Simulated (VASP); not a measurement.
# CaAu5 (F-43m) in VASP: relaxation of the atoms with PBEsol

Aim: the relaxation of the atoms of CaAu5 with PBEsol.

Program: VASP 6.6.1. These are calculated values, not measurements. Logs are shortened: lines on timing, memory, paths and dates and some standing lists are left out, and cuts for length are marked.

## (1) The cell of the first run

Symmetry: F-43m, No. 216, cubic system. The conventional cell has a = 7.872 Å, b = 7.872 Å, c = 7.872 Å, α = 90.00°, β = 90.00°, γ = 90.00°. Within 4.3 Å of Ca (site symmetry -43m) lie 16 Au at 3.26 to 3.41 Å. Within 4.3 Å of Au (site symmetry -43m) lie 12 Au at 3.26 Å and 4 Ca at 3.41 Å. Au (site symmetry 3m) has 9 Au at 2.78 to 3.26 Å and 3 Ca at 3.26 Å within 3.7 Å.

## (2) Relaxation of the atoms, PBEsol (20.32 Å³/atom)

INCAR reads:

```
SYSTEM = CaAu5
PREC = Accurate
ENCUT = 520
EDIFF = 1E-7
ISMEAR = 0
SIGMA = 0.1
LREAL = .FALSE.
LASPH = .TRUE.
NELM = 60
ALGO = Fast
ISIF = 2
LWAVE = .FALSE.
LCHARG = .FALSE.
GGA = PS
IBRION = 2
NSW = 50
EDIFFG = -0.01
```

KPOINTS reads:

```
regular mesh
0
G
  8 8 8
  0 0 0
```

POSCAR reads:

```
CaAu5
1.0
    0.0000000000      3.9357722018      3.9357722018
    3.9357722018      0.0000000000      3.9357722018
    3.9357722018      3.9357722018      0.0000000000
Ca Au
1 5
Direct
    0.0000000000      0.0000000000      0.0000000000
    0.7500000000      0.7500000000      0.7500000000
    0.3753009017      0.8740972949      0.3753009017
    0.3753009017      0.3753009017      0.8740972949
    0.3753009017      0.3753009017      0.3753009017
    0.8740972949      0.3753009017      0.3753009017
```

Potentials or basis: VASP PAW PBE potentials, release 64 (Ca_sv, Au).

Command:

```console
cat potpaw_PBE.64/Ca_sv/POTCAR potpaw_PBE.64/Au/POTCAR > POTCAR
mpirun -np 1 vasp_std > vasp.out
```

OUTCAR:

```text
SYSTEM = CaAu5
   PREC = Accurate
   ENCUT = 520
   EDIFF = 1E-7
   ISMEAR = 0
   LREAL = .FALSE.
   LASPH = .TRUE.
   NELM = 60
   ISIF = 2
   GGA = PS
   IBRION = 2
   NSW = 50
   EDIFFG = -0.01

 ion  position               nearest neighbor table
   1  0.000  0.000  0.000-   3 3.26   4 3.26   6 3.26   3 3.26   5 3.26   6 3.26   4 3.26   5 3.26
                             6 3.26   3 3.26   4 3.26   5 3.26
   2  0.750  0.750  0.750-   3 3.26   4 3.26   5 3.26   4 3.26   5 3.26   6 3.26   3 3.26   5 3.26
                             6 3.26   3 3.26   4 3.26   6 3.26
   3  0.375  0.874  0.375-   4 2.78   5 2.78   6 2.78   4 2.79   5 2.79   6 2.79   2 3.26   2 3.26
                             2 3.26   1 3.26   1 3.26   1 3.26
   4  0.375  0.375  0.874-   3 2.78   5 2.78   6 2.78   5 2.79   3 2.79   6 2.79   2 3.26   2 3.26
                             2 3.26   1 3.26   1 3.26   1 3.26
   5  0.375  0.375  0.375-   3 2.78   4 2.78   6 2.78   4 2.79   3 2.79   6 2.79   2 3.26   2 3.26
                             2 3.26   1 3.26   1 3.26   1 3.26
   6  0.874  0.375  0.375-   3 2.78   4 2.78   5 2.78   5 2.79   4 2.79   3 2.79   2 3.26   2 3.26
                             2 3.26   1 3.26   1 3.26   1 3.26

  LATTYP: Found a face centered cubic cell.
 ALAT       =     7.8715444036

  Lattice vectors:

 A1 = (   0.0000000000,   3.9357722018,   3.9357722018)
 A2 = (   3.9357722018,   0.0000000000,   3.9357722018)
 A3 = (   3.9357722018,   3.9357722018,   0.0000000000)

Analysis of symmetry for initial positions (statically):
=====================================================================
 Subroutine PRICEL returns:
 Original cell was already a primitive cell.

 Routine SETGRP: Setting up the symmetry group for a
 face centered cubic supercell.

 Subroutine GETGRP returns: Found 24 space group operations
 (whereof 24 operations were pure point group operations)
 out of a pool of 48 trial point group operations.

The static configuration has the point symmetry T_d .

Analysis of symmetry for dynamics (positions and initial velocities):
=====================================================================
 Subroutine PRICEL returns:
 Original cell was already a primitive cell.

 Routine SETGRP: Setting up the symmetry group for a
 face centered cubic supercell.

 Subroutine GETGRP returns: Found 24 space group operations
 (whereof 24 operations were pure point group operations)
 out of a pool of 48 trial point group operations.

The dynamic configuration has the point symmetry T_d .

 Subroutine INISYM returns: Found 24 space group operations
 (whereof 24 operations are pure point group operations),
 and found     1 'primitive' translations

----------------------------------------------------------------------------------------

                                     Primitive cell

  volume of cell :     121.9326

  direct lattice vectors                    reciprocal lattice vectors
     0.000000000  3.935772202  3.935772202    -0.127039873  0.127039873  0.127039873
     3.935772202  0.000000000  3.935772202     0.127039873 -0.127039873  0.127039873
     3.935772202  3.935772202  0.000000000     0.127039873  0.127039873 -0.127039873

  length of vectors
     5.566022426  5.566022426  5.566022426     0.220039514  0.220039514  0.220039514

  position of ions in fractional coordinates (direct lattice)
     0.000000000  0.000000000  0.000000000
     0.750000000  0.750000000  0.750000000
     0.375300902  0.874097295  0.375300902
     0.375300902  0.375300902  0.874097295
     0.375300902  0.375300902  0.375300902
     0.874097295  0.375300902  0.375300902

  ion indices of the primitive-cell ions
   primitive index   ion index
                 1           1
                 2           2
                 3           3
                 4           4
                 5           5
                 6           6

----------------------------------------------------------------------------------------

 KPOINTS: regular mesh

Automatic generation of k-mesh.
 Grid dimensions read from file:
 generate k-points for:    8    8    8

 Generating k-lattice:

  Cartesian coordinates                     Fractional coordinates (reciprocal lattice)
[... 40 lines left out ...]
 -0.375000  0.250000  0.125000     24.000000
 [... further k-points ...]
   k-points           NKPTS =     29   k-points in BZ     NKDIM =     29   number of bands    NBANDS=     39
   number of dos      NEDOS =    301   number of ions     NIONS =      6
   total plane-waves  NPLWV =  74088
   dimension x,y,z NGX =    42 NGY =   42 NGZ =   42
   dimension x,y,z NGXF=    84 NGYF=   84 NGZF=   84
   ions per type =               1   5
   NGX,Y,Z   is equivalent  to a cutoff of  12.54, 12.54, 12.54 a.u.
   NGXF,Y,Z  is equivalent  to a cutoff of  25.09, 25.09, 25.09 a.u.
 SYSTEM =  CaAu5
   PREC   = accura    normal or accurate (medium, high low for compatibility)
   ISTART =      0    job   : 0-new  1-cont  2-samecut
   ICHARG =      2    charge: 1-file 2-atom 10-const
   ISPIN  =      1    spin polarized calculation?
   LNONCOLLINEAR =      F non collinear calculations
   LSORBIT =      F    spin-orbit coupling
   LASPH  =      T    aspherical Exc in radial PAW
   ENCUT  =  520.0 eV  38.22 Ry    6.18 a.u.  10.35 10.35 10.35*2*pi/ulx,y,z
   NELM   =     60;   NELMIN=  2; NELMDL= -5     # of ELM steps
   EDIFF  = 0.1E-06   stopping-criterion for ELM
   LREAL  =      F    real-space projection
   EDIFFG = -.1E-01   stopping-criterion for IOM
   NSW    =     50    number of steps for IOM
   IBRION =      2    ionic relax: 0-MD 1-quasi-New 2-CG
   NFREE  =      1    steps in history (QN), initial steepest desc. (CG)
   ISIF   =      2    stress and relaxation
   ISYM   =      2    0-nonsym 1-usesym 2-fastsym
   POTIM  = 0.5000    time-step for ionic-motion
   TEBEG  =    0.0;   TEEND  =   0.0 temperature during run
   PSTRESS=    0.0 pullay stress
   NELECT =      65.0000    total number of electrons
   NUPDOWN=      -1.0000    fix difference up-down
   EMIN   =  10.00;   EMAX   =-10.00  energy-range for DOS
   EFERMI =   0.00;   METHOD = LEGACY
   ISMEAR =     0;   SIGMA  =   0.10  broadening in eV -4-tet -1-fermi 0-gaus
   EFERMI_NEDOS =   21; number of points for ismear=-14 and -15
   IALGO  =     68    algorithm
   IMIX   =      4    mixing-type and parameters
     AMIX     =   0.40;   BMIX     =  1.00
     AMIX_MAG =   1.60;   BMIX_MAG =  1.00
  volume/ion in A,a.u.               =      20.32       137.14
  Fermi-wavevector in a.u.,A,eV,Ry     =   1.327413  2.508446 23.973802  1.762025
  Thomas-Fermi vector in A             =   2.456727
   LORBIT       =      0    0 simple, 1 ext, 2 COOP (PROOUT), +10 PAW based schemes
   GGA     = PS    functional components
   LHFCALC =     F    Hartree Fock is set to
   AEXX    =    0.0000 exact exchange contribution
   IVDW    =     0    specifies the selected vdW correction
   LEPSILON=     F    determine dielectric tensor
   LRPA    =     F    only Hartree local field effects (RPA)
 conjugate gradient relaxation of ions
 non-spin polarized calculation
 RMM-DIIS sequential band-by-band and
 Gauss-broadening in eV      SIGMA  =   0.10
  energy-cutoff  :      520.00
  volume of cell :      121.93
 maximum number of plane-waves:      3306
 NGX is ok and might be reduce to    42
   NGX = 21   NGY = 21   NGZ = 21

--------------------------------------- Ionic step        1  -------------------------------------------

 number of electron      64.9999991 magnetization

 Free energy of the ion-electron system (eV)
  ---------------------------------------------------
  ext. energy  EPLUGINS =         0.00000000
  ---------------------------------------------------
  free energy    TOTEN  =       -24.03130972 eV

  energy without entropy =      -24.02116857  energy(sigma->0) =      -24.02623915

------------------------ aborting loop because EDIFF is reached ----------------------------------------

  FORCE on cell =-STRESS in cart. coord.  units (eV):
  Direction    XX          YY          ZZ          XY          YZ          ZX
  --------------------------------------------------------------------------------------
  -------------------------------------------------------------------------------------
  Total       -4.7722030     -4.7722030     -4.7722030     -0.0000000     -0.0000000      0.0000000
  in kB      -62.7060776    -62.7060776    -62.7060776     -0.0000000     -0.0000000      0.0000000
  external PRESSURE =     -62.7060776 kB  Pullay stress =       0.0000000 kB

 VOLUME and BASIS-vectors are now :
 -----------------------------------------------------------------------------
  energy-cutoff  :      520.00
  volume of cell :      121.93
      direct lattice vectors                 reciprocal lattice vectors
     0.000000000  3.935772202  3.935772202    -0.127039873  0.127039873  0.127039873
     3.935772202  0.000000000  3.935772202     0.127039873 -0.127039873  0.127039873
     3.935772202  3.935772202  0.000000000     0.127039873  0.127039873 -0.127039873

 POSITION                                       TOTAL-FORCE (eV/Angst)
 -----------------------------------------------------------------------------------
      0.00000      0.00000      0.00000        -0.000000     -0.000000     -0.000000
      5.90366      5.90366      5.90366        -0.000000     -0.000000     -0.000000
      4.91735      2.95420      4.91735        -0.014089      0.014089     -0.014089
      4.91735      4.91735      2.95420        -0.014089     -0.014089      0.014089
      2.95420      2.95420      2.95420         0.014089      0.014089      0.014089
      2.95420      4.91735      4.91735         0.014089     -0.014089     -0.014089
 -----------------------------------------------------------------------------------
    total drift:                               -0.000000     -0.000000     -0.000000

  FREE ENERGIE OF THE ION-ELECTRON SYSTEM (eV)
  ---------------------------------------------------
  free  energy   TOTEN  =       -24.0313097189 eV

  energy  without entropy=      -24.0211685719  energy(sigma->0) =      -24.02623915

--------------------------------------- Ionic step        2  -------------------------------------------

 number of electron      64.9999991 magnetization

 Free energy of the ion-electron system (eV)
  ---------------------------------------------------
  ext. energy  EPLUGINS =         0.00000000
  ---------------------------------------------------
  free energy    TOTEN  =       -24.03135697 eV

  energy without entropy =      -24.02120886  energy(sigma->0) =      -24.02628292

 E-fermi :   7.0880     XC(G=0): -11.5654

 val. band max:        7.0583054374   @ k =   0.5000   0.2500   0.0000
 cond. band min:       7.1272256389   @ k =   0.1250   0.0000   0.0000
 fundamental gap:      0.0689202016
 Fermi energy:         7.0880428410

 k-point     1 :       0.0000    0.0000    0.0000
  band No.  band energies     occupation
      1     -33.9831      2.00000
      2     -15.0747      2.00000
      3     -15.0747      2.00000
      4     -15.0747      2.00000
      5      -2.0761      2.00000
      6       0.0533      2.00000
[... 997 lines left out ...]
     38      10.3168      0.00000
     39      10.4775      0.00000

 [... further k-points ...]

------------------------ aborting loop because EDIFF is reached ----------------------------------------

  FORCE on cell =-STRESS in cart. coord.  units (eV):
  Direction    XX          YY          ZZ          XY          YZ          ZX
  --------------------------------------------------------------------------------------
  -------------------------------------------------------------------------------------
  Total       -4.7719570     -4.7719570     -4.7719570     -0.0000000     -0.0000000     -0.0000000
  in kB      -62.7028456    -62.7028456    -62.7028456     -0.0000000     -0.0000000     -0.0000000
  external PRESSURE =     -62.7028456 kB  Pullay stress =       0.0000000 kB

 VOLUME and BASIS-vectors are now :
 -----------------------------------------------------------------------------
  energy-cutoff  :      520.00
  volume of cell :      121.93
      direct lattice vectors                 reciprocal lattice vectors
     0.000000000  3.935772202  3.935772202    -0.127039873  0.127039873  0.127039873
     3.935772202  0.000000000  3.935772202     0.127039873 -0.127039873  0.127039873
     3.935772202  3.935772202  0.000000000     0.127039873  0.127039873 -0.127039873

 POSITION                                       TOTAL-FORCE (eV/Angst)
 -----------------------------------------------------------------------------------
      7.87154      7.87154      7.87154        -0.000000     -0.000000     -0.000000
      5.90366      5.90366      5.90366        -0.000000     -0.000000     -0.000000
      4.91667      2.95488      4.91667         0.005675     -0.005675      0.005675
      4.91667      4.91667      2.95488         0.005675      0.005675     -0.005675
      2.95488      2.95488      2.95488        -0.005675     -0.005675     -0.005675
      2.95488      4.91667      4.91667        -0.005675      0.005675      0.005675
 -----------------------------------------------------------------------------------
    total drift:                               -0.000000     -0.000000     -0.000000

  FREE ENERGIE OF THE ION-ELECTRON SYSTEM (eV)
  ---------------------------------------------------
  free  energy   TOTEN  =       -24.0313569704 eV

  energy  without entropy=      -24.0212088619  energy(sigma->0) =      -24.02628292

 reached required accuracy - stopping structural energy minimisation
```

It took 10 min on 1 thread of Intel Xeon Platinum 8559C (Emerald Rapids), shared host; peak memory 0.34 GiB.

Results:

- Free energy: -24.0314 eV
- Energy gained by relaxing: 0.0 meV/atom
- Ionic steps: 2
- Pressure after relaxing: -6.3 GPa
- Largest force after relaxing: 0.010 eV/Å
- Band gap on the k mesh: zero (an odd number of electrons rules out a gap without spin polarisation)

Forces in eV/Å, atoms in the order of the input:
```
Ca   0.000  0.000  0.000
Au   0.000  0.000  0.000
Au   0.006 -0.006  0.006
Au   0.006  0.006 -0.006
Au  -0.006 -0.006 -0.006
Au  -0.006  0.006  0.006
```

Final structure:
```cif
data_structure
_symmetry_space_group_name_H-M 'P 1'
_symmetry_Int_Tables_number 1
_cell_length_a 5.5660
_cell_length_b 5.5660
_cell_length_c 5.5660
_cell_angle_alpha 60.000
_cell_angle_beta 60.000
_cell_angle_gamma 60.000
_cell_volume 121.93
loop_
_atom_site_label
_atom_site_type_symbol
_atom_site_fract_x
_atom_site_fract_y
_atom_site_fract_z
_atom_site_occupancy
Ca1 Ca 0.00000 0.00000 0.00000 1
Au1 Au 0.75000 0.75000 0.75000 1
Au2 Au 0.37539 0.87384 0.37539 1
Au3 Au 0.37539 0.37539 0.87384 1
Au4 Au 0.37539 0.37539 0.37539 1
Au5 Au 0.87384 0.37539 0.37539 1
```

Levels at points of the mesh, in eV from the Fermi level:
```tsv
k point	band 29	band 30	band 31	band 32	band 33	band 34	band 35	band 36
(0.00, 0.00, 0.00)	-1.71	-1.71	-0.53	0.18	0.18	0.18	1.50	2.04
(0.50, 0.00, 0.00)	-2.81	-2.81	-1.71	-0.55	0.67	0.67	2.04	2.04
(0.50, 0.50, 0.00)	-2.93	-2.70	-2.68	-1.56	0.08	0.08	1.06	3.15
```

Caveat: the PAW data sets were made with another functional, which shifts forces and pressure a little; spin-orbit coupling is left out, which moves the levels of the heavy elements.

The gap in the log of VASP goes by the Fermi energy; the results here count the filled bands.